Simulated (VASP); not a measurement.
# TiGa3 (P4mm) in VASP: single point with PBEsol

Aim: the single point of TiGa3 with PBEsol.

Everything below comes from runs of VASP 6.6.1. Logs are shortened: lines on timing, memory, paths and dates and some standing lists are left out, and cuts for length are marked.

## 1. The cell of the first run

It takes space group P4mm (No. 99, tetragonal). Conventional cell: a = 3.746 Å, b = 3.746 Å, c = 18.353 Å, α = 90.00°, β = 90.00°, γ = 90.00°. Ti (site symmetry 4mm) has 12 Ga at 2.65 to 2.87 Å within 3.5 Å. Ti (site symmetry 4mm) has 8 Ga at 2.65 to 2.87 Å within 3.5 Å. Within 3.5 Å of Ti (site symmetry 4mm) lie 12 Ga at 2.65 to 2.87 Å. Ti (site symmetry 4mm) has 12 Ga at 2.65 to 2.87 Å within 3.5 Å. Within 3.5 Å of Ga (site symmetry 4mm) lie 4 Ti at 2.65 Å and 8 Ga at 2.87 Å. Within 3.5 Å of Ga (site symmetry 4mm) lie 4 Ti at 2.65 Å and 4 Ga at 2.87 Å. Within 3.5 Å of Ga (site symmetry 4mm) lie 4 Ti at 2.65 Å and 8 Ga at 2.87 Å. Within 3.5 Å of Ga (site symmetry 4mm) lie 4 Ti at 2.65 Å and 8 Ga at 2.87 Å.

## 2. Single point, PBEsol (the distance across one plane changed)

INCAR reads:

```
ALGO     = Normal         # electronic algorithm
EDIFF    = 1E-6           # SCF threshold, eV
ENCUT    = 500            # plane-wave cutoff, eV
GGA      = PS             # functional
GGA_COMPAT= F            
ISIF     = 2              # what is computed and relaxed
ISMEAR   = 0              # smearing method
KPAR     = 4            
LASPH    = T              # aspherical terms in the spheres
LCHARG   = T              # write CHGCAR
LREAL    = F              # projectors in reciprocal space
LVHAR    = T            
LWAVE    = F              # write WAVECAR
NBANDS   = 116            # bands
NELM     = 120            # most SCF steps
PREC     = Accurate       # precision mode
SIGMA    = 0.15           # smearing width, eV
```

KPOINTS reads:

```
k-points
0
Gamma
  12 12 3
```

POSCAR reads:

```
TiGa3
1.0
   -3.7455577257      0.0000000000      0.0000000000
    0.0000000000     -3.7455577257      0.0000000000
    0.0000000000      0.0000000000     18.3528247878
Ti Ga
4 12
Direct
    0.5000000000      0.5000000000      0.1772835891
    0.0000000000      0.0000000000      0.8864179453
    0.5000000000      0.5000000000      0.6500398265
    0.0000000000      0.0000000000      0.4136617078
    0.0000000000      0.0000000000      0.1772835891
    0.5000000000      0.5000000000      0.8864179453
    0.0000000000      0.0000000000      0.6500398265
    0.5000000000      0.5000000000      0.4136617078
    0.5000000000      1.0000000000      0.2954726484
    0.0000000000      0.5000000000      0.0590945297
    0.5000000000      1.0000000000      0.7682288859
    1.0000000000      0.5000000000      0.5318507672
    1.0000000000      0.5000000000      0.2954726484
    0.5000000000      0.0000000000      0.0590945297
    1.0000000000      0.5000000000      0.7682288859
    0.5000000000      1.0000000000      0.5318507672
```

Potentials or basis: VASP PAW PBE potentials, release 64 (Ti_sv, Ga_d).

Command:

```
$ cat potpaw_PBE.64/Ti_sv/POTCAR potpaw_PBE.64/Ga_d/POTCAR > POTCAR
$ mpirun -np 4 vasp_std > vasp.out
```

OUTCAR:

```text
EDIFF = 1E-6
   ENCUT = 500
   GGA = PS
   ISIF = 2
   ISMEAR = 0
   LASPH = T
   LREAL = F
   NELM = 120
   PREC = Accurate

 ion  position               nearest neighbor table
   1  0.500  0.500  0.177-   5 2.65   5 2.65   5 2.65   5 2.65   9 2.87  13 2.87  13 2.87   9 2.87
                            10 2.87  10 2.87  14 2.87  14 2.87
   2  0.000  0.000  0.886-   6 2.65   6 2.65   6 2.65   6 2.65  15 2.87  15 2.87  11 2.87  11 2.87

   3  0.500  0.500  0.650-   7 2.65   7 2.65   7 2.65   7 2.65  16 2.87  16 2.87  12 2.87  12 2.87
                            15 2.87  11 2.87  15 2.87  11 2.87
   4  0.000  0.000  0.414-   8 2.65   8 2.65   8 2.65   8 2.65  12 2.87  16 2.87  16 2.87  12 2.87
                            13 2.87   9 2.87   9 2.87  13 2.87
   5  0.000  0.000  0.177-   1 2.65   1 2.65   1 2.65   1 2.65  13 2.87  13 2.87   9 2.87   9 2.87
                            10 2.87  10 2.87  14 2.87  14 2.87
   6  0.500  0.500  0.886-   2 2.65   2 2.65   2 2.65   2 2.65  11 2.87  15 2.87  15 2.87  11 2.87
[... 17 lines left out ...]
  15  0.000  0.500  0.768-  11 2.65  11 2.65  11 2.65  11 2.65   2 2.87   2 2.87   7 2.87   3 2.87
                             3 2.87   6 2.87   6 2.87   7 2.87
  16  0.500  0.000  0.532-  12 2.65  12 2.65  12 2.65  12 2.65   7 2.87   7 2.87   3 2.87   3 2.87
                             4 2.87   8 2.87   8 2.87   4 2.87

  LATTYP: Found a simple tetragonal cell.
 ALAT       =     3.7455577257
 C/A-ratio  =     4.8998910528

  Lattice vectors:

 A1 = (  -3.7455577257,   0.0000000000,   0.0000000000)
 A2 = (   0.0000000000,  -3.7455577257,   0.0000000000)
 A3 = (   0.0000000000,   0.0000000000,  18.3528247878)

Analysis of symmetry for initial positions (statically):
=====================================================================
 Subroutine PRICEL returns:
 Original cell was already a primitive cell.

 Routine SETGRP: Setting up the symmetry group for a
 simple tetragonal supercell.

 Subroutine GETGRP returns: Found  8 space group operations
 (whereof  8 operations were pure point group operations)
 out of a pool of 16 trial point group operations.

The static configuration has the point symmetry C_4v.

Analysis of symmetry for dynamics (positions and initial velocities):
=====================================================================
 Subroutine PRICEL returns:
 Original cell was already a primitive cell.

 Routine SETGRP: Setting up the symmetry group for a
 simple tetragonal supercell.

 Subroutine GETGRP returns: Found  8 space group operations
 (whereof  8 operations were pure point group operations)
 out of a pool of 16 trial point group operations.

The dynamic configuration has the point symmetry C_4v.

 Subroutine INISYM returns: Found  8 space group operations
[... 137 lines left out ...]
   NUPDOWN=      -1.0000    fix difference up-down
   EMIN   =  10.00;   EMAX   =-10.00  energy-range for DOS
   EFERMI =   0.00;   METHOD = LEGACY
   ISMEAR =     0;   SIGMA  =   0.15  broadening in eV -4-tet -1-fermi 0-gaus
   EFERMI_NEDOS =   21; number of points for ismear=-14 and -15
   IALGO  =     38    algorithm
   IMIX   =      4    mixing-type and parameters
     AMIX     =   0.40;   BMIX     =  1.00
     AMIX_MAG =   1.60;   BMIX_MAG =  1.00
  volume/ion in A,a.u.               =      16.09       108.60
  Fermi-wavevector in a.u.,A,eV,Ry     =   1.514861  2.862673 31.222721  2.294805
  Thomas-Fermi vector in A             =   2.624462
   LORBIT       =      0    0 simple, 1 ext, 2 COOP (PROOUT), +10 PAW based schemes
   GGA     = PS    functional components
   LHFCALC =     F    Hartree Fock is set to
   AEXX    =    0.0000 exact exchange contribution
   IVDW    =     0    specifies the selected vdW correction
   LEPSILON=     F    determine dielectric tensor
   LRPA    =     F    only Hartree local field effects (RPA)
 non-spin polarized calculation
 Gauss-broadening in eV      SIGMA  =   0.15
  energy-cutoff  :      500.00
  volume of cell :      257.48
 maximum number of plane-waves:      6582
 NGX is ok and might be reduce to    28
   NGX = 13   NGY = 13   NGZ = 67

 number of electron     204.0000033 magnetization

 Free energy of the ion-electron system (eV)
  ---------------------------------------------------
  ext. energy  EPLUGINS =         0.00000000
  ---------------------------------------------------
  free energy    TOTEN  =       -79.09080348 eV

  energy without entropy =      -79.02377101  energy(sigma->0) =      -79.05728725

 E-fermi :   7.2614     XC(G=0): -11.9426

 val. band max:        7.2464596221   @ k =   0.2500   0.0833   0.0000
 cond. band min:       7.2657421366   @ k =   0.3333   0.2500   0.0000
 fundamental gap:      0.0192825145
 Fermi energy:         7.2614194323

 k-point     1 :       0.0000    0.0000    0.0000
  band No.  band energies     occupation
      1     -49.4821      2.00000
      2     -49.2895      2.00000
      3     -49.2344      2.00000
      4     -49.2334      2.00000
      5     -25.9348      2.00000
      6     -25.8097      2.00000
[... 2797 lines left out ...]
    113       9.1388      0.00000
    114       9.2481      0.00000

 [... further k-points ...]

 [bands above 114 left out]

------------------------ aborting loop because EDIFF is reached ----------------------------------------

  FORCE on cell =-STRESS in cart. coord.  units (eV):
  Direction    XX          YY          ZZ          XY          YZ          ZX
  --------------------------------------------------------------------------------------
  -------------------------------------------------------------------------------------
  Total       -0.7616359     -0.7616359     -6.4395317      0.0000000      0.0000000      0.0000000
  in kB       -4.7393859     -4.7393859    -40.0708871      0.0000000      0.0000000      0.0000000
  external PRESSURE =     -16.5165529 kB  Pullay stress =       0.0000000 kB

 VOLUME and BASIS-vectors are now :
 -----------------------------------------------------------------------------
  energy-cutoff  :      500.00
  volume of cell :      257.48
      direct lattice vectors                 reciprocal lattice vectors
    -3.745557726  0.000000000  0.000000000    -0.266982936  0.000000000  0.000000000
     0.000000000 -3.745557726  0.000000000     0.000000000 -0.266982936  0.000000000
     0.000000000  0.000000000 18.352824788     0.000000000  0.000000000  0.054487525

 POSITION                                       TOTAL-FORCE (eV/Angst)
 -----------------------------------------------------------------------------------
     -1.87278     -1.87278      3.25365        -0.000000     -0.000000     -0.403543
      0.00000      0.00000     16.26827         0.000000     -0.000000      0.923739
     -1.87278     -1.87278     11.93007         0.000000      0.000000     -0.029227
      0.00000      0.00000      7.59186         0.000000     -0.000000     -0.026394
      0.00000      0.00000      3.25365         0.000000     -0.000000     -0.031463
     -1.87278     -1.87278     16.26827         0.000000      0.000000      0.647080
[... 8 lines left out ...]
      0.00000     -1.87278     14.09917         0.000000     -0.000000      0.069591
     -1.87278      0.00000      9.76096         0.000000     -0.000000     -0.008761
 -----------------------------------------------------------------------------------
    total drift:                               -0.000000      0.000000     -0.001350

  FREE ENERGIE OF THE ION-ELECTRON SYSTEM (eV)
  ---------------------------------------------------
  free  energy   TOTEN  =       -79.0908034846 eV

  energy  without entropy=      -79.0237710116  energy(sigma->0) =      -79.05728725
```

OSZICAR:

```text
N       E                     dE             d eps       ncg     rms          rms(c)
DAV:   1     0.266852326557E+04    0.26685E+04   -0.86555E+04 13192   0.320E+03
DAV:   2     0.491115444077E+03   -0.21774E+04   -0.21427E+04 12992   0.886E+02
DAV:   3    -0.714058250477E+01   -0.49826E+03   -0.47960E+03 14496   0.289E+02
[... 13 lines left out ...]
DAV:  17    -0.790907890010E+02   -0.18117E-03   -0.45808E-03 19064   0.443E-01    0.807E-02
DAV:  18    -0.790907948134E+02   -0.58124E-05   -0.75105E-04 17072   0.236E-01    0.352E-02
DAV:  19    -0.790908000215E+02   -0.52080E-05   -0.15645E-04 17640   0.159E-01    0.225E-02
DAV:  20    -0.790908033855E+02   -0.33641E-05   -0.11230E-04 18592   0.638E-02    0.931E-03
DAV:  21    -0.790908036611E+02   -0.27561E-06   -0.14922E-05 15280   0.286E-02    0.428E-03
DAV:  22    -0.790908034846E+02    0.17651E-06   -0.15694E-06  9208   0.197E-02
   1 F= -.79090803E+02 E0= -.79057287E+02  d E =-.670325E-01
```

stdout:

```text
POSCAR found type information on POSCAR TiGa
 POSCAR found :  2 types and      16 ions
 scaLAPACK will be used
 -----------------------------------------------------------------------------
|                                                                             |
|                                                                             |
|     You enforced a specific xc type in the INCAR file but a different       |
|     I HOPE YOU KNOW WHAT YOU ARE DOING!                                     |
|                                                                             |
 -----------------------------------------------------------------------------

 LDA part: xc-table for (Slater+PW92), standard interpolation
 POSCAR, INCAR and KPOINTS ok, starting setup
 FFT: planning ... GRIDC
 FFT: planning ... GRID_SOFT
 FFT: planning ... GRID
 WAVECAR not read
 entering main loop
```

It took 13 min on 4 MPI ranks of Intel Xeon Platinum 8488C (Sapphire Rapids), shared host; peak memory 1.1 GiB.

What came out:

```
Free energy            : -79.0908 eV
Pressure               : -1.7 GPa
Largest force          : 0.924 eV/Å
Band gap on the k mesh : zero (bands 102 and 103 overlap by 1.91 eV)
```

Forces on the atoms (eV/Å):
```
Ti   0.000  0.000 -0.404
Ti   0.000  0.000  0.924
Ti   0.000  0.000 -0.029
Ti   0.000  0.000 -0.026
Ga   0.000  0.000 -0.031
Ga   0.000  0.000  0.647
Ga   0.000  0.000 -0.024
Ga   0.000  0.000  0.053
Ga   0.000  0.000 -0.006
Ga   0.000  0.000 -0.609
Ga   0.000  0.000  0.070
Ga   0.000  0.000 -0.009
Ga   0.000  0.000 -0.006
Ga   0.000  0.000 -0.609
Ga   0.000  0.000  0.070
Ga   0.000  0.000 -0.009
```

Stress tensor (GPa, compression positive):
```
-0.47  0.00  0.00
 0.00 -0.47  0.00
 0.00  0.00 -4.01
```

Caveat: the cell differs from its parent crystal (the distance across one plane changed); the PAW data sets were made with another functional, which shifts forces and pressure a little.
